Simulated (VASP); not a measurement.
# TePb: band edges, masses and strain, part 4 of 7

Aim: the gap of TePb, the masses at its band edges and their response to strain. The start is a cell from a database of measured crystal structures.

VASP 6.6.1, plane waves and PAW; the level of theory is named at each step.

So far, least gap on mesh and path (eV): step 3 (bands on a dense mesh) 0.669.

## Step 6: Dielectric tensor, Born charges and zone-centre modes (continued)

Level of this step: PBEsol; plane waves and PAW (Te, Pb_d) (VASP).

Electronic dielectric tensor with local fields:

```
30.15  0.00  0.00
 0.00 30.15  0.00
 0.00  0.00 30.15
```

Ionic part of the static dielectric tensor:

```
189.0   0.0   0.0
  0.0 189.0   0.0
  0.0   0.0 189.0
```

Born effective charge (e), principal values of the symmetric part by kind of site:

| atom | atoms with these values | low | middle | high | mean |
| --- | --- | --- | --- | --- | --- |
| Te1 | 1 | -5.80 | -5.80 | -5.80 | -5.80 |
| Pb2 | 1 | 5.80 | 5.80 | 5.80 | 5.80 |

In full for Te1:

```
-5.80  0.00  0.00
 0.00 -5.80  0.00
 0.00  0.00 -5.80
```

Lines of the infrared spectrum (strongest = 100):

| position (cm⁻¹) | lines merged | squared mode dipole, relative |
| --- | --- | --- |
| 40 | 3 | 100 |

Transverse limit, no LO-TO splitting. The modes at Γ (shares of kinetic energy by element, %):

| mode | frequency (cm⁻¹) | symmetry | IR | Te % | Pb % |
| --- | --- | --- | --- | --- | --- |
| 1 | -0.1 | acoustic | 3.4e-6 | 38 | 62 |
| 2 | -0.1 | acoustic | 3.4e-6 | 38 | 62 |
| 3 | -0.1 | acoustic | 3.4e-6 | 38 | 62 |
| 4 | 40.5 | T1u | 0.43 | 62 | 38 |
| 5 | 40.5 | T1u | 0.43 | 62 | 38 |
| 6 | 40.5 | T1u | 0.43 | 62 | 38 |

Displacements in mode 4 (40.5 cm⁻¹), the largest set to 1:
```
Te1  0.00  0.00  1.00
Pb2  0.00  0.00 -0.62
```

## Step 7: Bands on the mesh of the strain series

The unstrained gap is taken on the mesh of the strained cells, so that mesh errors cancel.

The input, INCAR:

```
SYSTEM = TePb
PREC = Accurate
ENCUT = 400
EDIFF = 1E-06
NELM = 100
ISMEAR = 0
SIGMA = 0.02
LREAL = .FALSE.
ALGO = Normal
GGA = PS
NBANDS = 22
LORBIT = 11
LWAVE = .FALSE.
LCHARG = .FALSE.
KPAR = 4
ISIF = 2
```

The input, POSCAR:

```
TePb
1.0
    0.0000000000      3.2310000000      3.2310000000
    3.2310000000      0.0000000000      3.2310000000
    3.2310000000      3.2310000000      0.0000000000
Te Pb
1 1
Direct
    0.5000000000      0.5000000000      0.5000000000
    0.0000000000      0.0000000000      0.0000000000
```

The input, KPOINTS:

```
Automatic mesh
0
Gamma
8 8 8
0 0 0
```

The input, KPOINTS_OPT:

```
Line mode
16
Line-mode
Reciprocal
  0.00000000   0.00000000   0.00000000 GAMMA
  0.50000000   0.00000000   0.50000000 X

  0.50000000   0.00000000   0.50000000 X
  0.50000000   0.25000000   0.75000000 W

  0.50000000   0.25000000   0.75000000 W
  0.37500000   0.37500000   0.75000000 K

  0.37500000   0.37500000   0.75000000 K
  0.00000000   0.00000000   0.00000000 GAMMA

  0.00000000   0.00000000   0.00000000 GAMMA
  0.50000000   0.50000000   0.50000000 L

  0.50000000   0.50000000   0.50000000 L
  0.62500000   0.25000000   0.62500000 U

  0.62500000   0.25000000   0.62500000 U
  0.50000000   0.25000000   0.75000000 W

  0.50000000   0.25000000   0.75000000 W
  0.50000000   0.50000000   0.50000000 L

  0.50000000   0.50000000   0.50000000 L
  0.37500000   0.37500000   0.75000000 K

  0.62500000   0.25000000   0.62500000 U
  0.50000000   0.00000000   0.50000000 X
```

Potentials, in the order of the species: Te and Pb_d (PBE family, release 64).

The run is started by

```console
$ mpirun -np 4 vasp_std
```

The log of the run:

```text
[... set-up lines as in an earlier step ...]
 entering main loop
       N       E                     dE             d eps       ncg     rms          rms(c)
DAV:   1     0.150305319356E+03    0.15031E+03   -0.75911E+03  1284   0.722E+02
DAV:   2     0.267594441845E+01   -0.14763E+03   -0.13993E+03  1382   0.230E+02
DAV:   3    -0.805938990770E+01   -0.10735E+02   -0.10672E+02  1570   0.683E+01
DAV:   4    -0.836405739866E+01   -0.30467E+00   -0.30449E+00  1544   0.125E+01
DAV:   5    -0.837902601104E+01   -0.14969E-01   -0.14968E-01  1836   0.267E+00    0.333E+00
DAV:   6    -0.826389395696E+01    0.11513E+00   -0.19845E-01  1890   0.289E+00    0.201E+00
DAV:   7    -0.825804088787E+01    0.58531E-02   -0.64732E-02  1684   0.108E+00    0.894E-01
DAV:   8    -0.825852102557E+01   -0.48014E-03   -0.79125E-03  1684   0.756E-01    0.168E-01
DAV:   9    -0.825833421168E+01    0.18681E-03   -0.12184E-03  1982   0.315E-01    0.701E-02
DAV:  10    -0.825833985601E+01   -0.56443E-05   -0.95936E-05  1550   0.645E-02    0.196E-02
DAV:  11    -0.825833970568E+01    0.15033E-06   -0.34441E-05  1828   0.421E-02    0.153E-02
DAV:  12    -0.825833930144E+01    0.40424E-06   -0.32623E-06  1486   0.808E-03
   1 F= -.82583393E+01 E0= -.82583393E+01  d E =-.989191E-28
 Start KPOINTS_OPT (optional k-point list driver)
k-point batch [1-29\160]
       N       E                     dE             ncg
DAV:   1     0.153744327802E+04   -0.10436E+05     1300
DAV:   2    -0.282820787619E+04   -0.43657E+04     1378
DAV:   3    -0.313299848889E+04   -0.30479E+03     1676
DAV:   4    -0.314098150713E+04   -0.79830E+01     1554
DAV:   5    -0.314136331676E+04   -0.38181E+00     1816
DAV:   6    -0.314137426606E+04   -0.10949E-01     1646
DAV:   7    -0.314137440753E+04   -0.14147E-03     1912
DAV:   8    -0.314137440864E+04   -0.11161E-05     1254
DAV:   9    -0.314137440883E+04   -0.19300E-06     1116
[...]
k-point batch [146-160\160]
       N       E                     dE             ncg
DAV:   1     0.815463757901E+04   -0.79282E+04      674
DAV:   2     0.598500212942E+04   -0.21696E+04      708
DAV:   3     0.582489745392E+04   -0.16010E+03      908
DAV:   4     0.582067417809E+04   -0.42233E+01      774
DAV:   5     0.582048060280E+04   -0.19358E+00      948
DAV:   6     0.582047049708E+04   -0.10106E-01      844
DAV:   7     0.582047041058E+04   -0.86502E-04      944
DAV:   8     0.582047040958E+04   -0.99713E-06      726
```

The job ended after 15 s (4 MPI ranks of Intel Xeon 6975P-C (Granite Rapids), shared host; peak memory 0.75 GiB; 58 s of CPU time).

From OUTCAR (step 7):

```text
   k-points           NKPTS =     29   k-points in BZ     NKDIM =     29   number of bands    NBANDS=     22

   NELECT =      20.0000    total number of electrons

 E-fermi :   5.6072

 k-point     1 :       0.0000    0.0000    0.0000
  band No.  band energies     occupation
    ...
      6      -6.5737      2.00000
      7      -0.1547      2.00000
      8       4.1266      2.00000
      9       4.1266      2.00000
     10       4.1266      2.00000
     11       9.5176      0.00000
     12       9.5176      0.00000
     13       9.5176      0.00000
     14      11.2178      0.00000
     15      11.2178      0.00000
    ...

  Total       -0.1760394     -0.1760394     -0.1760394     -0.0000000      0.0000000     -0.0000000
  in kB       -4.1809955     -4.1809955     -4.1809955     -0.0000000      0.0000000     -0.0000000
  external PRESSURE =      -4.1809955 kB  Pullay stress =       0.0000000 kB

 POSITION                                       TOTAL-FORCE (eV/Angst)
 -----------------------------------------------------------------------------------
      3.23100      3.23100      3.23100        -0.000000      0.000000      0.000000
      0.00000      0.00000      0.00000         0.000000      0.000000      0.000000
 -----------------------------------------------------------------------------------
    total drift:                               -0.000000      0.000000      0.000000

  FREE ENERGIE OF THE ION-ELECTRON SYSTEM (eV)
  ---------------------------------------------------
  free  energy   TOTEN  =        -8.2583393014 eV

  energy  without entropy=       -8.2583393014  energy(sigma->0) =       -8.25833930

[... 7 parts as in an earlier step ...]

[... 9 further parts left out ...]
```

This step gave:

- bands: 22
- irreducible k-points: 29
- free energy (TOTEN): -8.258 eV
- Fermi energy: 5.607 eV
- pressure: -0.4181 GPa
- least gap on mesh and path: 0.6686 eV
- least direct gap on mesh and path: 0.6687 eV
- valence top at k: 0.5, 0.5, 0.5

The electronic bands at the labelled points (eV, zero at the valence-band top; v1 is the highest filled band, c1 the lowest empty one):

| point | v4 | v3 | v2 | v1 | c1 | c2 | c3 | c4 |
| --- | --- | --- | --- | --- | --- | --- | --- | --- |
| Γ | -5.61 | -1.33 | -1.33 | -1.33 | 4.06 | 4.06 | 4.06 | 5.76 |
| 0.47 of the way | -6.77 | -2.07 | -2.07 | -1.11 | 2.29 | 4.09 | 4.41 | 4.41 |
| X | -7.31 | -4.52 | -2.80 | -2.80 | 3.21 | 5.46 | 5.46 | 6.68 |
| 0.47 of the way | -7.64 | -4.35 | -3.10 | -1.96 | 3.77 | 3.83 | 5.73 | 6.31 |
| W | -8.00 | -3.80 | -3.80 | -0.34 | 1.64 | 5.18 | 5.18 | 6.82 |
| 0.47 of the way | -7.99 | -4.04 | -3.27 | -0.95 | 2.30 | 4.55 | 5.70 | 5.88 |
| K | -7.98 | -4.14 | -2.30 | -2.09 | 3.55 | 3.78 | 5.07 | 5.92 |
| 0.53 of the way | -7.18 | -2.34 | -0.75 | -0.15 | 1.37 | 1.71 | 4.15 | 5.94 |
| Γ | -5.61 | -1.33 | -1.33 | -1.33 | 4.06 | 4.06 | 4.06 | 5.76 |
| 0.47 of the way | -6.88 | -1.19 | -1.19 | -0.71 | 2.22 | 2.57 | 2.57 | 5.79 |
| L | -8.60 | -0.87 | -0.87 | 0.00 | 0.67 | 1.25 | 1.25 | 8.29 |
| 0.53 of the way | -8.37 | -2.91 | -1.62 | -1.28 | 2.22 | 2.40 | 4.04 | 6.56 |
| U | -7.98 | -4.14 | -2.30 | -2.09 | 3.55 | 3.78 | 5.07 | 5.92 |
| 0.47 of the way | -7.98 | -4.06 | -3.16 | -1.10 | 2.46 | 4.47 | 5.73 | 5.75 |
| W | -8.00 | -3.80 | -3.80 | -0.34 | 1.64 | 5.18 | 5.18 | 6.82 |
| 0.53 of the way | -8.37 | -2.65 | -2.43 | -0.46 | 1.26 | 3.33 | 3.81 | 6.85 |
| L | -8.60 | -0.87 | -0.87 | 0.00 | 0.67 | 1.25 | 1.25 | 8.29 |
| 0.47 of the way | -8.42 | -2.62 | -1.50 | -1.13 | 1.98 | 2.19 | 3.62 | 6.83 |
| K | -7.98 | -4.14 | -2.30 | -2.09 | 3.55 | 3.78 | 5.07 | 5.92 |
| jump to U | -7.98 | -4.14 | -2.30 | -2.09 | 3.55 | 3.78 | 5.07 | 5.92 |
| 0.53 of the way | -7.50 | -4.44 | -2.69 | -2.62 | 3.49 | 4.97 | 5.08 | 6.50 |
| X | -7.31 | -4.52 | -2.80 | -2.80 | 3.21 | 5.46 | 5.46 | 6.68 |

Of the projections kept (Te, Pb), the largest for each band there; the rest of the weight can lie on other orbitals:

| point | v4 | v3 | v2 | v1 | c1 | c2 | c3 | c4 |
| --- | --- | --- | --- | --- | --- | --- | --- | --- |
| Γ | Pb 0.63 | Te 0.80 | Te 0.80 | Te 0.80 | Pb 0.77 | Pb 0.77 | Pb 0.77 | Te 0.61 |
| X | Pb 0.86 | Te 0.63 | Te 0.70 | Te 0.70 | Te 0.53 | Pb 0.58 | Pb 0.58 | Te 0.62 |
| W | Pb 0.96 | Te 0.65 | Te 0.65 | Te 0.82 | Pb 0.85 | Te 0.77 | Te 0.77 | Pb 0.72 |
| K | Pb 0.93 | Te 0.64 | Te 0.72 | Te 0.60 | Te 0.57 | Pb 0.60 | Pb 0.74 | Te 0.66 |
| Γ | Pb 0.63 | Te 0.80 | Te 0.80 | Te 0.80 | Pb 0.77 | Pb 0.77 | Pb 0.77 | Te 0.61 |
| L | Pb 0.92 | Te 0.94 | Te 0.94 | Te 0.60 | Pb 0.64 | Pb 0.91 | Pb 0.91 | Te 0.80 |

The value for the least gap on mesh and path stays at 0.669 eV, as in step 3 (changed since: k-mesh 8×8×8 and points per path segment 16).

## Step 8: Strained cell, atoms relaxed, strain hydrostatic -0.5 %

Strain can move atoms inside the cell where symmetry leaves them free, so a relaxation comes before the gap is read.

INCAR: that of step 7 with these lines changed.

```diff
@@ -10,3 +10,3 @@
 GGA = PS
-NBANDS = 22
+NBANDS = 16
 LORBIT = 11
@@ -15,2 +15,5 @@
 KPAR = 4
+IBRION = 2
+NSW = 30
 ISIF = 2
+EDIFFG = -0.003
```

The input, POSCAR:

```
TePb
1.0
    0.0000000000      3.2148450000      3.2148450000
    3.2148450000      0.0000000000      3.2148450000
    3.2148450000      3.2148450000      0.0000000000
Te Pb
1 1
Direct
    0.5000000000      0.5000000000      0.5000000000
    0.0000000000      0.0000000000      0.0000000000
```

KPOINTS is that of step 7.

The run is started by

```console
$ mpirun -np 4 vasp_std
```

The log of the run:

```text
[... set-up lines as in an earlier step ...]
 entering main loop
       N       E                     dE             d eps       ncg     rms          rms(c)
DAV:   1     0.135953485445E+03    0.13595E+03   -0.80776E+03   952   0.984E+02
DAV:   2     0.198468671823E+00   -0.13576E+03   -0.13308E+03  1016   0.278E+02
DAV:   3    -0.817060691348E+01   -0.83691E+01   -0.82672E+01  1208   0.747E+01
DAV:   4    -0.836682591357E+01   -0.19622E+00   -0.19618E+00  1160   0.142E+01
DAV:   5    -0.837362024852E+01   -0.67943E-02   -0.67943E-02  1344   0.207E+00    0.347E+00
DAV:   6    -0.826419357385E+01    0.10943E+00   -0.24545E-01  1336   0.391E+00    0.216E+00
DAV:   7    -0.825835273145E+01    0.58408E-02   -0.71684E-02  1248   0.148E+00    0.877E-01
DAV:   8    -0.825858494547E+01   -0.23221E-03   -0.78911E-03  1176   0.921E-01    0.117E-01
DAV:   9    -0.825854935981E+01    0.35586E-04   -0.82207E-04  1440   0.290E-01    0.343E-02
DAV:  10    -0.825855316005E+01   -0.38002E-05   -0.70752E-05  1176   0.703E-02    0.215E-02
DAV:  11    -0.825855558476E+01   -0.24247E-05   -0.13153E-05  1256   0.247E-02    0.982E-03
DAV:  12    -0.825855560389E+01   -0.19136E-07   -0.69819E-07   784   0.838E-03
   1 F= -.82585556E+01 E0= -.82585556E+01  d E =-.825856E+01
 curvature:   0.00 expect dE= 0.000E+00 dE for cont linesearch  0.000E+00
 trial: gam= 0.00000 g(F)=  0.375E-62 g(S)=  0.000E+00 ort = 0.000E+00 (trialstep = 0.100E+01)
 search vector abs. value=  0.100E-09
 reached required accuracy - stopping structural energy minimisation
```

It took 3.8 s on 4 MPI ranks; peak memory 0.66 GiB.

From OUTCAR (step 8):

```text
   ENCUT  =  400.0 eV  29.40 Ry    5.42 a.u.   7.41  7.41  7.41*2*pi/ulx,y,z

   NELECT =      20.0000    total number of electrons

 E-fermi :   5.8226

 k-point     1 :       0.0000    0.0000    0.0000
  band No.  band energies     occupation
    ...
      6      -6.5044      2.00000
      7       0.0795      2.00000
      8       4.2645      2.00000
      9       4.2645      2.00000
     10       4.2645      2.00000
     11       9.7295      0.00000
     12       9.7295      0.00000
     13       9.7295      0.00000
     14      11.3791      0.00000
     15      11.3791      0.00000
    ...

  Total        0.1064296      0.1064296      0.1064296     -0.0000000     -0.0000000      0.0000000
  in kB        2.5660370      2.5660370      2.5660370     -0.0000000     -0.0000000      0.0000000
  external PRESSURE =       2.5660370 kB  Pullay stress =       0.0000000 kB

 POSITION                                       TOTAL-FORCE (eV/Angst)
 -----------------------------------------------------------------------------------
      3.21484      3.21484      3.21484         0.000000      0.000000      0.000000
      0.00000      0.00000      0.00000         0.000000      0.000000     -0.000000
 -----------------------------------------------------------------------------------
    total drift:                               -0.000000      0.000000      0.000000

  FREE ENERGIE OF THE ION-ELECTRON SYSTEM (eV)
  ---------------------------------------------------
  free  energy   TOTEN  =        -8.2585556039 eV

  energy  without entropy=       -8.2585556039  energy(sigma->0) =       -8.25855560

[... 5 parts as in an earlier step ...]

[... 12 further parts left out ...]
```

CONTCAR:

```
TePb
   1.00000000000000
     0.0000000000000000    3.2148450000000000    3.2148450000000000
     3.2148450000000000    0.0000000000000000    3.2148450000000000
     3.2148450000000000    3.2148450000000000    0.0000000000000000
  Te              Pb
     1     1
Direct
     0.5000000000000000    0.5000000000000000    0.5000000000000000
     0.0000000000000000    0.0000000000000000    0.0000000000000000
```

The forces vanish from the start, and no atom moves.

Numbers from this step:

```yaml
bands: 16
free_energy_toten: -8.259 eV
fermi_energy: 5.823 eV
pressure: 0.2566 GPa
valence_top_at_k: 0.5, 0, 0
gap_on_the_k_mesh: 0.6359 eV
least_direct_gap_on_the_k_mesh: 0.6359 eV
```

(Continued in part 5 of 7.)

[Lines on the potential files, build, host, timing and source positions are cut from VASP's logs without a mark.]

[Logs are printed without paths, hosts, clocks, repeated set-up lines and the standing remarks that a program may print on its own settings, such as how far it seeks lower states.]

[Hosts, paths, dates, database ids (printed as entryN), source tags and the programs' standing remarks are cut or masked in the printed files.]

[In band tables of VASP the shares of atoms and orbitals are scaled to a sum of 1 inside the atoms' spheres.]
